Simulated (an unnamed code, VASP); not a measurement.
# AlCo: VASP beside the unnamed code

Wanted: the spread between two codes on one cell, functional and k mesh. The cell is taken from a series of runs on this material, whose earlier steps may have relaxed, scaled, displaced or heated it; both programs get it as it stands.

Calculated with the unnamed code; plane waves, with VASP 6.6.1 beside it; PBEsol.

## (1) The starting structure

The structure is orthorhombic, space group Cmmm (No. 65). The conventional cell has a = 3.951 Å, b = 3.992 Å, c = 2.836 Å, α = 90.00°, β = 90.00°, γ = 90.00°. Nearest to Al lie 8 Co at 2.43 to 2.45 Å. Co has 8 Al at 2.43 to 2.45 Å nearest. Farther neighbours are not listed.

Coordinates:

```xyz
2
Lattice="2.8082 -0.0142 0.0000 -0.0142 2.8082 0.0000 0.0000 0.0000 2.8360" Properties=species:S:1:pos:R:3 pbc="T T T"
Al    0.0000    0.0000    0.0000
Co    1.3970    1.3970    1.4180
```

## (2) VASP: zone-centre phonons, PBEsol

Second derivatives magnify differences that forces hide, and they need a tight electronic threshold.

Lines of VASP's logs that name or quote its potential files are left out.

INCAR

```
SYSTEM = AlCo
PREC = Accurate
ENCUT = 600
EDIFF = 1E-08
NELM = 120
ISMEAR = 1
SIGMA = 0.2
LREAL = .FALSE.
ALGO = Normal
GGA = PS
NBANDS = 12
LASPH = .TRUE.
LORBIT = 11
LWAVE = .FALSE.
LCHARG = .FALSE.
ISIF = 2
IBRION = 8
GGA_COMPAT = .FALSE.
KPAR = 2
```

POSCAR

```
AlCo
1.0
    2.8082221822     -0.0142353440      0.0000000000
   -0.0142353440      2.8082221822      0.0000000000
    0.0000000000      0.0000000000      2.8359901961
Al Co
1 1
Direct
    0.0000000000      0.0000000000      0.0000000000
    0.5000000000      0.5000000000      0.5000000000
```

KPOINTS

```
Automatic mesh
0
Gamma
16 16 16
0 0 0
```

The projector-augmented-wave data sets are Al and Co (PBE family, release 64).

Started as:

```console
> mpirun -np 2 vasp_std
```

Numbers of over 12 decimals in the logs are rounded to 6 here.

The log of the run:

```text
[banner, memory and clock lines left out]
running    2 mpi-ranks, on    1 nodes
 distrk:  each k-point on    1 cores,    2 groups
 distr:  one band on    1 cores,    1 groups

 POSCAR found type information on POSCAR AlCo
 POSCAR found :  2 types and       2 ions
|                                                                             |
|               ----> ADVICE to this user running VASP <----                  |
|                                                                             |
|     You enforced a specific xc type in the INCAR file but a different       |
|     [... a line on the potential file left out ...]
|     I HOPE YOU KNOW WHAT YOU ARE DOING!                                     |
|                                                                             |

 LDA part: xc-table for (Slater+PW92), standard interpolation
 POSCAR, INCAR and KPOINTS ok, starting setup
 FFT: planning ... GRIDC
 FFT: planning ... GRID_SOFT
 FFT: planning ... GRID
 WAVECAR not read
 entering main loop
       N       E                     dE             d eps       ncg     rms          rms(c)
DAV:   1     0.393217107599E+02    0.39322E+02   -0.58589E+03 15900   0.119E+03
DAV:   2    -0.132234849400E+02   -0.52545E+02   -0.48484E+02 16152   0.192E+02
DAV:   3    -0.149738622827E+02   -0.17504E+01   -0.17347E+01 19052   0.413E+01
DAV:   4    -0.150014256542E+02   -0.27563E-01   -0.27554E-01 17756   0.464E+00
DAV:   5    -0.150023608898E+02   -0.93524E-03   -0.93521E-03 19264   0.947E-01    0.136E+01
DAV:   6    -0.178279004023E+02   -0.28255E+01   -0.67278E+01 17568   0.113E+02    0.179E+01
DAV:   7    -0.131262717759E+02    0.47016E+01   -0.31252E+01 17700   0.715E+01    0.196E+00
DAV:   8    -0.130930230442E+02    0.33249E-01   -0.20712E-01 17244   0.370E+00    0.118E+00
DAV:   9    -0.130784971294E+02    0.14526E-01   -0.22819E-02 21124   0.191E+00    0.316E-01
DAV:  10    -0.130779817389E+02    0.51539E-03   -0.46022E-04 18360   0.180E-01    0.146E-01
DAV:  11    -0.130779590453E+02    0.22694E-04   -0.23143E-05 19444   0.421E-02    0.899E-03
DAV:  12    -0.130779583506E+02    0.69471E-06   -0.22347E-06 20980   0.159E-02    0.544E-03
DAV:  13    -0.130779583175E+02    0.33129E-07   -0.13084E-07 19176   0.303E-03    0.112E-03
DAV:  14    -0.130779583541E+02   -0.36636E-07   -0.40144E-09 10920   0.614E-04    0.365E-04
DAV:  15    -0.130779583605E+02   -0.63560E-08   -0.71196E-10  9084   0.270E-04
   1 F= -.13077958E+02 E0= -.13078483E+02  d E =0.157271E-02
 Linear response reoptimize wavefunctions to high precision
DAV:   1    -0.130779583640E+02   -0.34923E-08   -0.24634E-10 10180   0.146E-04
DAV:   2    -0.130779583640E+02   -0.94360E-11   -0.42201E-11  8768   0.734E-05
 Linear response DOF=           4
 Linear response progress:
  Degree of freedom:   1/  4
       N       E                     dE             d eps       ncg     rms          rms(c)
RMM:   1    -0.600300838645E-02   -0.60030E-02    0.11373E-03 62968   0.628E-01
RMM:   2    -0.569511474127E-02    0.30789E-03   -0.13121E-04 42333   0.224E-01    0.597E-02
RMM:   3    -0.568428774365E-02    0.10827E-04   -0.11195E-04 45637   0.820E-02    0.295E-02
RMM:   4    -0.576345180431E-02   -0.79164E-04   -0.43829E-05 45595   0.490E-02    0.590E-03
RMM:   5    -0.577042210473E-02   -0.69703E-05   -0.27327E-06 46784   0.122E-02    0.223E-03
RMM:   6    -0.577244130714E-02   -0.20192E-05   -0.13374E-07 47660   0.264E-03    0.657E-04
RMM:   7    -0.577230652111E-02    0.13479E-06   -0.13982E-08 46835   0.989E-04    0.588E-04
RMM:   8    -0.577226298966E-02    0.43531E-07   -0.22858E-09 45347   0.474E-04    0.333E-04
RMM:   9    -0.577256805216E-02   -0.30506E-06   -0.52869E-10 50307   0.152E-04    0.948E-06
RMM:  10    -0.577254501107E-02    0.23041E-07    0.13499E-11 50468   0.492E-05    0.368E-05
RMM:  11    -0.577256130488E-02   -0.16294E-07   -0.34312E-11 50801   0.170E-05    0.652E-06
RMM:  12    -0.577256059656E-02    0.70831E-09   -0.20867E-11 49086   0.702E-06    0.126E-06
 first order change of Fermi-energy  -0.89886E-05
 force on displaced ion       1 direction 1 :  -8.057  -0.347   0.000
 Linear response progress:
  Degree of freedom:   2/  4
       N       E                     dE             d eps       ncg     rms          rms(c)
RMM:   1    -0.616669981148E-02   -0.61667E-02    0.20840E-03 35291   0.646E-01
RMM:   2    -0.587073626684E-02    0.29596E-03   -0.10915E-04 23670   0.229E-01    0.616E-02
RMM:   3    -0.585647690571E-02    0.14259E-04   -0.12262E-04 25540   0.855E-02    0.300E-02
RMM:   4    -0.593756655862E-02   -0.81090E-04   -0.47368E-05 25562   0.508E-02    0.602E-03
RMM:   5    -0.594446866631E-02   -0.69021E-05   -0.30472E-06 26114   0.128E-02    0.228E-03
RMM:   6    -0.594624216277E-02   -0.17735E-05   -0.19182E-07 24140   0.433E-03    0.140E-03
RMM:   7    -0.594641506298E-02   -0.17290E-06   -0.40372E-08 23655   0.245E-03    0.623E-04
RMM:   8    -0.594628022731E-02    0.13484E-06   -0.74419E-09 27864   0.708E-04    0.320E-04
RMM:   9    -0.594661458006E-02   -0.33435E-06   -0.50068E-10 27914   0.182E-04    0.121E-05
RMM:  10    -0.594658075261E-02    0.33827E-07   -0.17312E-10 28443   0.526E-05    0.218E-05
RMM:  11    -0.594659806829E-02   -0.17316E-07   -0.39774E-11 27734   0.176E-05    0.408E-06
RMM:  12    -0.594659496379E-02    0.31045E-08   -0.16018E-11 27699   0.784E-06    0.483E-07
 first order change of Fermi-energy  -0.16282E-04
 force on displaced ion       1 direction 3 :   0.000   0.000  -8.094
 Linear response progress:
  Degree of freedom:   3/  4
       N       E                     dE             d eps       ncg     rms          rms(c)
RMM:   1    -0.167629625431E+00   -0.16763E+00   -0.10427E-01 41851   0.259E+00
RMM:   2    -0.167391776021E+00    0.23785E-03   -0.26668E-03 42307   0.537E-01    0.169E-01
RMM:   3    -0.167302382914E+00    0.89393E-04   -0.17654E-04 44304   0.112E-01    0.101E-01
RMM:   4    -0.167662236354E+00   -0.35985E-03   -0.23103E-04 47116   0.116E-01    0.738E-03
RMM:   5    -0.167630529264E+00    0.31707E-04   -0.53741E-06 48744   0.242E-02    0.543E-03
RMM:   6    -0.167615545126E+00    0.14984E-04   -0.32849E-07 44104   0.669E-03    0.419E-03
RMM:   7    -0.167578131036E+00    0.37414E-04   -0.12897E-07 40787   0.496E-03    0.243E-04
RMM:   8    -0.167575048415E+00    0.30826E-05   -0.26184E-08 50669   0.148E-03    0.214E-04
RMM:   9    -0.167576224007E+00   -0.11756E-05   -0.31263E-09 51095   0.400E-04    0.532E-05
RMM:  10    -0.167576534866E+00   -0.31086E-06   -0.77178E-10 52711   0.125E-04    0.190E-05
RMM:  11    -0.167576523690E+00    0.11176E-07   -0.64390E-10 52126   0.426E-05    0.283E-06
RMM:  12    -0.167576549361E+00   -0.25671E-07   -0.67375E-10 52500   0.224E-05    0.116E-06
RMM:  13    -0.167576543946E+00    0.54156E-08   -0.67391E-10 48690   0.158E-05    0.472E-07
 first order change of Fermi-energy   0.10330E-02
 force on displaced ion       2 direction 1 :  -8.052  -0.347   0.000
 Linear response progress:
  Degree of freedom:   4/  4
       N       E                     dE             d eps       ncg     rms          rms(c)
RMM:   1    -0.168059108576E+00   -0.16806E+00   -0.10507E-01 23542   0.259E+00
RMM:   2    -0.167718030911E+00    0.34108E-03   -0.26543E-03 23651   0.538E-01    0.168E-01
RMM:   3    -0.167650018650E+00    0.68012E-04   -0.17692E-04 24830   0.111E-01    0.101E-01
RMM:   4    -0.168028870553E+00   -0.37885E-03   -0.21995E-04 26381   0.112E-01    0.774E-03
RMM:   5    -0.167999331937E+00    0.29539E-04   -0.56768E-06 27040   0.255E-02    0.644E-03
RMM:   6    -0.167986311487E+00    0.13020E-04   -0.56181E-07 23945   0.904E-03    0.420E-03
RMM:   7    -0.167944939734E+00    0.41372E-04   -0.14715E-07 26066   0.419E-03    0.173E-04
RMM:   8    -0.167943479396E+00    0.14603E-05   -0.11203E-08 28627   0.781E-04    0.905E-05
RMM:   9    -0.167943958152E+00   -0.47876E-06   -0.21807E-09 28435   0.230E-04    0.269E-05
RMM:  10    -0.167943722793E+00    0.23536E-06   -0.12100E-09 28912   0.813E-05    0.752E-06
RMM:  11    -0.167943702332E+00    0.20461E-07   -0.12947E-09 30094   0.353E-05    0.316E-06
RMM:  12    -0.167943686844E+00    0.15488E-07   -0.12509E-09 28669   0.197E-05    0.131E-06
RMM:  13    -0.167943698252E+00   -0.11407E-07   -0.12420E-09 26194   0.169E-05    0.238E-07
RMM:  14    -0.167943698529E+00   -0.27771E-09   -0.96351E-10 18115   0.159E-05    0.991E-08
 first order change of Fermi-energy   0.33185E-02
 force on displaced ion       2 direction 3 :   0.000   0.000  -8.094
 Linear response finished
```

Hardware: 2 MPI ranks of Intel Xeon Platinum 8259CL at 2.50GHz (Skylake/Cascade Lake), shared host.

From OUTCAR (step 2):

```text
ion  position               nearest neighbor table
   1  0.000  0.000  0.000-   2 2.43   2 2.43   2 2.43   2 2.43   2 2.45   2 2.45   2 2.45   2 2.45

  LATTYP: Found a base centered orthorhombic cell.
 ALAT       =     3.9512940797
 B/A-ratio  =     1.0101899864
 C/A-ratio  =     0.7177370600

 Subroutine GETGRP returns: Found  8 space group operations
 (whereof  8 operations were pure point group operations)

The static configuration has the point symmetry D_2h.

 Found    657 irreducible k-points:

   k-points           NKPTS =    657   k-points in BZ     NKDIM =    657   number of bands    NBANDS=     12

   dimension x,y,z NGX =    24 NGY =   24 NGZ =   24
   dimension x,y,z NGXF=    48 NGYF=   48 NGZF=   48

   ENCUT  =  600.0 eV  44.10 Ry    6.64 a.u.   5.61  5.61  5.66*2*pi/ulx,y,z

   NELECT =      12.0000    total number of electrons

 k-points in reciprocal lattice and weights: Automatic mesh
   0.00000000  0.00000000  0.00000000       0.000
   0.06250000 -0.00000000  0.00000000       0.001
   0.12500000 -0.00000000  0.00000000       0.001
   0.18750000 -0.00000000  0.00000000       0.001
   0.25000000 -0.00000000  0.00000000       0.001
   0.31250000 -0.00000000  0.00000000       0.001
   0.37500000 -0.00000000  0.00000000       0.001
   0.43750000 -0.00000000  0.00000000       0.001
   0.50000000 -0.00000000  0.00000000       0.000
[...]
-0.43750000  0.43750000  0.50000000       0.000
   0.50000000  0.50000000  0.50000000       0.000

 average (electrostatic) potential at core
       1 -68.4264       2 -77.2023

  Total        0.2265535      0.2265535      0.0128453      0.2154453      0.0000000      0.0000000
  in kB       16.2302394     16.2302394      0.9202377     15.4344472      0.0000000      0.0000000
  external PRESSURE =      11.1269055 kB  Pullay stress =       0.0000000 kB

  energy-cutoff  :      600.00
  volume of cell :       22.36
      direct lattice vectors                 reciprocal lattice vectors
     2.808222182 -0.014235344  0.000000000     0.356106331  0.001805162  0.000000000
    -0.014235344  2.808222182  0.000000000     0.001805162  0.356106331  0.000000000
     0.000000000  0.000000000  2.835990196     0.000000000  0.000000000  0.352610528

 POSITION                                       TOTAL-FORCE (eV/Angst)
 -----------------------------------------------------------------------------------
      0.00000      0.00000      0.00000         0.000000      0.000000      0.000000
      1.39699      1.39699      1.41800        -0.000000      0.000000      0.000000
 -----------------------------------------------------------------------------------
    total drift:                                0.000000     -0.000000     -0.000000

 Eigenvectors and eigenvalues of the dynamical matrix
 ----------------------------------------------------

   1 f  =   10.533472 THz    66.183754 2PiTHz  351.358790 cm-1    43.562918 meV
             X         Y         Z           dx          dy          dz
      0.000000  0.000000  0.000000     0.585702    0.585702    0.000000
      1.396993  1.396993  1.417995    -0.396173   -0.396173    0.000000

   2 f  =   10.338578 THz    64.959201 2PiTHz  344.857842 cm-1    42.756904 meV
             X         Y         Z           dx          dy          dz
      0.000000  0.000000  0.000000     0.000000    0.000000    0.828233
      1.396993  1.396993  1.417995     0.000000    0.000000   -0.560383

   3 f  =   10.089095 THz    63.391655 2PiTHz  336.535995 cm-1    41.725127 meV
             X         Y         Z           dx          dy          dz
      0.000000  0.000000  0.000000    -0.585706    0.585706    0.000000
      1.396993  1.396993  1.417995     0.396167   -0.396167    0.000000

   4 f/i=    0.000190 THz     0.001192 2PiTHz    0.006328 cm-1     0.000785 meV
             X         Y         Z           dx          dy          dz
      0.000000  0.000000  0.000000     0.000000    0.000000   -0.560383
      1.396993  1.396993  1.417995     0.000000    0.000000   -0.828233

   5 f/i=    0.001586 THz     0.009964 2PiTHz    0.052899 cm-1     0.006559 meV
             X         Y         Z           dx          dy          dz
      0.000000  0.000000  0.000000     0.396173    0.396174    0.000000
      1.396993  1.396993  1.417995     0.585702    0.585702    0.000000

   6 f/i=    0.001627 THz     0.010222 2PiTHz    0.054269 cm-1     0.006729 meV
             X         Y         Z           dx          dy          dz
      0.000000  0.000000  0.000000     0.396167   -0.396167    0.000000
      1.396993  1.396993  1.417995     0.585706   -0.585706    0.000000

 ELASTIC MODULI CONTR FROM IONIC RELAXATION (kBar)
 Direction    XX          YY          ZZ          XY          YZ          ZX
 --------------------------------------------------------------------------------
 XX           0.0000      0.0000      0.0000      0.0000      0.0000      0.0000
 YY           0.0000      0.0000      0.0000      0.0000      0.0000      0.0000
 ZZ           0.0000      0.0000      0.0000      0.0000      0.0000      0.0000
 XY           0.0000      0.0000      0.0000      0.0000      0.0000      0.0000
 YZ           0.0000      0.0000      0.0000      0.0000      0.0000      0.0000
 ZX           0.0000      0.0000      0.0000      0.0000      0.0000      0.0000
 --------------------------------------------------------------------------------
```

This run has no spin polarisation, so a moment on Co, if there is one, isn't seen.

[end of part 1 of 2]

[Lines on the potential files, build, host, timing and source positions are cut from VASP's logs without a mark.]

[Logs are printed without paths, hosts, clocks, repeated set-up lines and the standing remarks that a program may print on its own settings, such as how far it seeks lower states.]

[Hosts, paths, dates, database ids (printed as entryN), source tags and the programs' standing remarks are cut or masked in the printed files.]

[VASP runs that did not converge can be left out without a line of their own.]
